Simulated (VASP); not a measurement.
# KLuS2 in VASP: notebook

The runs below take KLuS2 through single point, with LDA.

Everything below comes from runs of VASP 6.6.1. Logs are shortened: lines on timing, memory, paths and dates and some standing lists are left out, and cuts for length are marked.

### Step 1. The cell of the first run

The typed cell holds 4 atoms: a = 7.705 Å, b = 7.617 Å, c = 7.595 Å, α = 29.82°, β = 30.17°, γ = 29.87°.

### Step 2. Single point, LDA (equal xy, yz and zx shear strains of +2 %)

Input file INCAR:

```
ALGO     = Normal         # electronic algorithm
EDIFF    = 1E-6           # SCF threshold, eV
ENCUT    = 600            # plane-wave cutoff, eV
GGA      = CA             # functional
GGA_COMPAT= False        
ISIF     = 2              # what is computed and relaxed
ISMEAR   = -1             # smearing method
LASPH    = True           # aspherical terms in the spheres
LCHARG   = False          # write CHGCAR
LREAL    = False          # projectors in reciprocal space
LWAVE    = False          # write WAVECAR
NBANDS   = 31             # bands
NELM     = 120            # most SCF steps
PREC     = Accurate       # precision mode
SIGMA    = 0.01           # smearing width, eV
```

Input file KPOINTS:

```
k-points
0
Gamma
  7 7 7
```

Input file POSCAR:

```
KLuS2
1.0
    2.0588043181      1.2326271289      7.3214748005
   -1.8901981417      1.1931371043      7.2819847759
    0.0501037237     -2.2070543331      7.2675304237
K Lu S
1 1 2
Direct
    0.0000000000      0.0000000000      0.0000000000
    0.5000000000      0.5000000000      0.5000000000
    0.2336900000      0.2336900000      0.2336900000
    0.7663100000      0.7663100000      0.7663100000
```

Potentials or basis: VASP PAW PBE potentials, release 64 (K_sv, Lu, S).

Started as:

```
cat potpaw_PBE.64/K_sv/POTCAR potpaw_PBE.64/Lu/POTCAR potpaw_PBE.64/S/POTCAR > POTCAR
mpirun -np 1 vasp_std > vasp.out
```

OUTCAR:

```text
EDIFF = 1E-6
   ENCUT = 600
   GGA = CA
   ISIF = 2
   ISMEAR = -1
   LASPH = True
   LREAL = False
   NELM = 120
   PREC = Accurate

 ion  position               nearest neighbor table
   1  0.000  0.000  0.000-   4 3.12   3 3.12   4 3.13   3 3.13   4 3.21   3 3.21
   2  0.500  0.500  0.500-   3 2.68   4 2.68   4 2.69   3 2.69   3 2.76   4 2.76
   3  0.234  0.234  0.234-   2 2.68   2 2.69   2 2.76   1 3.12   1 3.13   1 3.21
   4  0.766  0.766  0.766-   2 2.68   2 2.69   2 2.76   1 3.12   1 3.13   1 3.21

  LATTYP: Found a triclinic cell.
 ALAT       =     3.9148795726
 B/A-ratio  =     1.0088170701
 C/A-ratio  =     1.9401446568
 COS(alpha) =     0.0132577589
 COS(beta)  =     0.2521111368
 COS(gamma) =     0.4868514561

  Lattice vectors:

 A1 = (   1.9403018654,  -3.4001914374,  -0.0144543522)
 A2 = (   3.9490024598,   0.0394900246,   0.0394900246)
 A3 = (   0.0501037237,  -2.2070543331,   7.2675304237)

Analysis of symmetry for initial positions (statically):
=====================================================================
 Subroutine PRICEL returns:
 Original cell was already a primitive cell.

 Routine SETGRP: Setting up the symmetry group for a
 triclinic supercell.

 Subroutine GETGRP returns: Found  2 space group operations
 (whereof  2 operations were pure point group operations)
 out of a pool of  2 trial point group operations.

The static configuration has the point symmetry S_2 .

Analysis of symmetry for dynamics (positions and initial velocities):
=====================================================================
 Subroutine PRICEL returns:
 Original cell was already a primitive cell.

 Routine SETGRP: Setting up the symmetry group for a
 triclinic supercell.

 Subroutine GETGRP returns: Found  2 space group operations
 (whereof  2 operations were pure point group operations)
 out of a pool of  2 trial point group operations.

The dynamic configuration has the point symmetry S_2 .

 Subroutine INISYM returns: Found  2 space group operations
 (whereof  2 operations are pure point group operations),
 and found     1 'primitive' translations

----------------------------------------------------------------------------------------

                                     Primitive cell

  volume of cell :      98.4290

  direct lattice vectors                    reciprocal lattice vectors
     2.058804318  1.232627129  7.321474800     0.251378046  0.143270005  0.041776187
    -1.890198142  1.193137104  7.281984776    -0.255179278  0.148285424  0.046791606
     0.050103724 -2.207054333  7.267530424     0.002442864 -0.292913797  0.048627377

  length of vectors
     7.704676380  7.617330729  7.595432685     0.292339641  0.298821829  0.296932790

  position of ions in fractional coordinates (direct lattice)
     0.000000000  0.000000000  0.000000000
     0.500000000  0.500000000  0.500000000
     0.233690000  0.233690000  0.233690000
     0.766310000  0.766310000  0.766310000

  ion indices of the primitive-cell ions
   primitive index   ion index
                 1           1
                 2           2
                 3           3
                 4           4

----------------------------------------------------------------------------------------

 KPOINTS: k-points

Automatic generation of k-mesh.
 Grid dimensions read from file:
 generate k-points for:    7    7    7

 Generating k-lattice:

  Cartesian coordinates                     Fractional coordinates (reciprocal lattice)
     0.035911149  0.020467144  0.005968027     0.142857143 -0.000000000  0.000000000
    -0.036454183  0.021183632  0.006684515     0.000000000  0.142857143  0.000000000
     0.000348981 -0.041844828  0.006946768     0.000000000  0.000000000  0.142857143

  Length of vectors
     0.041762806  0.042688833  0.042418970

  Shift w.r.t. Gamma in fractional coordinates (k-lattice)
     0.000000000  0.000000000  0.000000000

 Subroutine IBZKPT returns following result:
 ===========================================

 Found    172 irreducible k-points:

 Following reciprocal coordinates:
            Coordinates               Weight
  0.000000  0.000000  0.000000      1.000000
  0.142857  0.000000  0.000000      2.000000
  0.285714  0.000000  0.000000      2.000000
  0.428571  0.000000  0.000000      2.000000
 -0.000000  0.142857  0.000000      2.000000
  0.142857  0.142857  0.000000      2.000000
[... 16 lines left out ...]
 -0.428571  0.428571  0.000000      2.000000
 -0.285714  0.428571  0.000000      2.000000
 [... further k-points ...]
   k-points           NKPTS =    172   k-points in BZ     NKDIM =    172   number of bands    NBANDS=     31
   number of dos      NEDOS =    301   number of ions     NIONS =      4
   total plane-waves  NPLWV = 262144
   dimension x,y,z NGX =    64 NGY =   64 NGZ =   64
   dimension x,y,z NGXF=   128 NGYF=  128 NGZF=  128
   ions per type =               1   1   2
   NGX,Y,Z   is equivalent  to a cutoff of  13.81, 13.97, 14.01 a.u.
   NGXF,Y,Z  is equivalent  to a cutoff of  27.62, 27.94, 28.02 a.u.
 SYSTEM =  unknown system
   PREC   = accura    normal or accurate (medium, high low for compatibility)
   ISTART =      0    job   : 0-new  1-cont  2-samecut
   ICHARG =      2    charge: 1-file 2-atom 10-const
   ISPIN  =      1    spin polarized calculation?
   LNONCOLLINEAR =      F non collinear calculations
   LSORBIT =      F    spin-orbit coupling
   LASPH  =      T    aspherical Exc in radial PAW
   ENCUT  =  600.0 eV  44.10 Ry    6.64 a.u.  15.39 15.21 15.17*2*pi/ulx,y,z
   NELM   =    120;   NELMIN=  2; NELMDL= -5     # of ELM steps
   EDIFF  = 0.1E-05   stopping-criterion for ELM
   LREAL  =      F    real-space projection
   EDIFFG = 0.1E-04   stopping-criterion for IOM
   NSW    =      0    number of steps for IOM
   IBRION =     -1    ionic relax: 0-MD 1-quasi-New 2-CG
   NFREE  =      0    steps in history (QN), initial steepest desc. (CG)
   ISIF   =      2    stress and relaxation
   ISYM   =      2    0-nonsym 1-usesym 2-fastsym
   POTIM  = 0.5000    time-step for ionic-motion
   TEBEG  =    0.0;   TEEND  =   0.0 temperature during run
   PSTRESS=    0.0 pullay stress
   NELECT =      46.0000    total number of electrons
   NUPDOWN=      -1.0000    fix difference up-down
   EMIN   =  10.00;   EMAX   =-10.00  energy-range for DOS
   EFERMI =   0.00;   METHOD = LEGACY
   ISMEAR =    -1;   SIGMA  =   0.01  broadening in eV -4-tet -1-fermi 0-gaus
   EFERMI_NEDOS =   21; number of points for ismear=-14 and -15
   IALGO  =     38    algorithm
   IMIX   =      4    mixing-type and parameters
     AMIX     =   0.40;   BMIX     =  1.00
     AMIX_MAG =   1.60;   BMIX_MAG =  1.00
  volume/ion in A,a.u.               =      24.61       166.06
  Fermi-wavevector in a.u.,A,eV,Ry     =   1.270437  2.400777 21.959933  1.614010
  Thomas-Fermi vector in A             =   2.403424
   LORBIT       =      0    0 simple, 1 ext, 2 COOP (PROOUT), +10 PAW based schemes
   GGA     = CA    functional components
   LHFCALC =     F    Hartree Fock is set to
   AEXX    =    0.0000 exact exchange contribution
   IVDW    =     0    specifies the selected vdW correction
   LEPSILON=     F    determine dielectric tensor
   LRPA    =     F    only Hartree local field effects (RPA)
 non-spin polarized calculation
  energy-cutoff  :      600.00
  volume of cell :       98.43
 maximum number of plane-waves:      3305
 NGX is ok and might be reduce to    64
   NGX = 31   NGY = 31   NGZ = 31

 number of electron      46.0000003 magnetization

 Free energy of the ion-electron system (eV)
  ---------------------------------------------------
  ext. energy  EPLUGINS =         0.00000000
  ---------------------------------------------------
  free energy    TOTEN  =       -23.41508064 eV

  energy without entropy =      -23.41508064  energy(sigma->0) =      -23.41508064

 E-fermi :   1.8297     XC(G=0):  -9.7496

 val. band max:        1.5640588907   @ k =   0.0000   0.0000   0.0000
 cond. band min:       3.6305712820   @ k =   0.4286  -0.1429   0.4286
 fundamental gap:      2.0665123913
 Fermi energy:         1.8297314631

 k-point     1 :       0.0000    0.0000    0.0000
  band No.  band energies     occupation
      1     -53.2390      2.00000
      2     -27.1837      2.00000
      3     -24.1646      2.00000
      4     -24.0661      2.00000
      5     -24.0519      2.00000
      6     -11.1665      2.00000
[... 23 lines left out ...]
     30       7.2103      0.00000
     31       8.1647      0.00000

 k-point     2 :       0.1429    0.0000    0.0000
  band No.  band energies     occupation
      1     -53.2384      2.00000
      2     -27.1783      2.00000
      3     -24.1597      2.00000
      4     -24.0906      2.00000
      5     -24.0570      2.00000
      6     -11.1295      2.00000
[... 23 lines left out ...]
     30       7.8748      0.00000
     31       8.3401      0.00000

 k-point     3 :       0.2857    0.0000    0.0000
  band No.  band energies     occupation
      1     -53.2371      2.00000
      2     -27.1660      2.00000
      3     -24.1496      2.00000
      4     -24.1437      2.00000
      5     -24.0684      2.00000
      6     -11.1301      2.00000
[... 23 lines left out ...]
     30       7.7657      0.00000
     31       8.4212      0.00000

 k-point     4 :       0.4286    0.0000    0.0000
  band No.  band energies     occupation
      1     -53.2361      2.00000
      2     -27.1561      2.00000
      3     -24.1879      2.00000
      4     -24.1393      2.00000
      5     -24.0775      2.00000
      6     -11.2475      2.00000
[... 635 lines left out ...]
     30       8.1027      0.00000
     31       8.7013      0.00000

 k-point    23 :      -0.4286    0.4286    0.0000
  band No.  band energies     occupation
      1     -53.2355      2.00000
      2     -27.1515      2.00000
      3     -24.1826      2.00000
      4     -24.1358      2.00000
      5     -24.1073      2.00000
      6     -11.2315      2.00000
[... 23 lines left out ...]
     30       8.2021      0.00000
     31       8.8910      0.00000

 k-point    24 :      -0.2857    0.4286    0.0000
  band No.  band energies     occupation
      1     -53.2353      2.00000
      2     -27.1498      2.00000
      3     -24.1677      2.00000
      4     -24.1410      2.00000
      5     -24.1243      2.00000
      6     -11.1830      2.00000
[... 23 lines left out ...]
     30       8.5584      0.00000
     31       8.9259      0.00000

 [... further k-points ...]

------------------------ aborting loop because EDIFF is reached ----------------------------------------

  FORCE on cell =-STRESS in cart. coord.  units (eV):
  Direction    XX          YY          ZZ          XY          YZ          ZX
  --------------------------------------------------------------------------------------
  -------------------------------------------------------------------------------------
  Total       -2.2051288     -1.9531469     -2.0823818     -0.5590172     -0.5075798     -0.6309332
  in kB      -35.8939578    -31.7923255    -33.8959450     -9.0993963     -8.2621244    -10.2700080
  external PRESSURE =     -33.8607427 kB  Pullay stress =       0.0000000 kB

 VOLUME and BASIS-vectors are now :
 -----------------------------------------------------------------------------
  energy-cutoff  :      600.00
  volume of cell :       98.43
      direct lattice vectors                 reciprocal lattice vectors
     2.058804318  1.232627129  7.321474800     0.251378046  0.143270005  0.041776187
    -1.890198142  1.193137104  7.281984776    -0.255179278  0.148285424  0.046791606
     0.050103724 -2.207054333  7.267530424     0.002442864 -0.292913797  0.048627377

 POSITION                                       TOTAL-FORCE (eV/Angst)
 -----------------------------------------------------------------------------------
      0.00000      0.00000      0.00000        -0.000000      0.000000     -0.000000
      0.10935      0.10935     10.93550        -0.000000      0.000000      0.000000
      0.05111      0.05111      5.11103        -0.111080     -0.090734     -0.242174
      0.16760      0.16760     16.75996         0.111080      0.090734      0.242174
 -----------------------------------------------------------------------------------
    total drift:                               -0.000000      0.000000     -0.000000

  FREE ENERGIE OF THE ION-ELECTRON SYSTEM (eV)
  ---------------------------------------------------
  free  energy   TOTEN  =       -23.4150806355 eV

  energy  without entropy=      -23.4150806355  energy(sigma->0) =      -23.41508064
```

It took 65 min on 1 thread of Intel Xeon 8259CL, shared host; peak memory 0.91 GiB.

Results:

```
Free energy            : -23.4151 eV
Pressure               : -3.4 GPa
Largest force          : 0.281 eV/Å
Band gap on the k mesh : 2.07 eV (least direct gap 2.88 eV)
```

Forces on the atoms (eV/Å):
```
K    0.000  0.000  0.000
Lu   0.000  0.000  0.000
S   -0.111 -0.091 -0.242
S    0.111  0.091  0.242
```

Levels at points of the mesh, in eV from the valence-band top:
```csv
k point,band 21,band 22,band 23,band 24,band 25,band 26
"(0.00, 0.00, 0.00)",-0.37,-0.06,0.00,3.22,3.41,3.52
```

Caveat: the cell differs from its parent crystal (equal xy, yz and zx shear strains of +2 %); the cell stands under tension; the PAW data sets were made with another functional, which shifts forces and pressure a little; spin-orbit coupling is left out, which moves the levels of the heavy elements; an odd mesh through Γ misses points on the zone boundary, where band edges can lie.

[end of part 1 of 2]
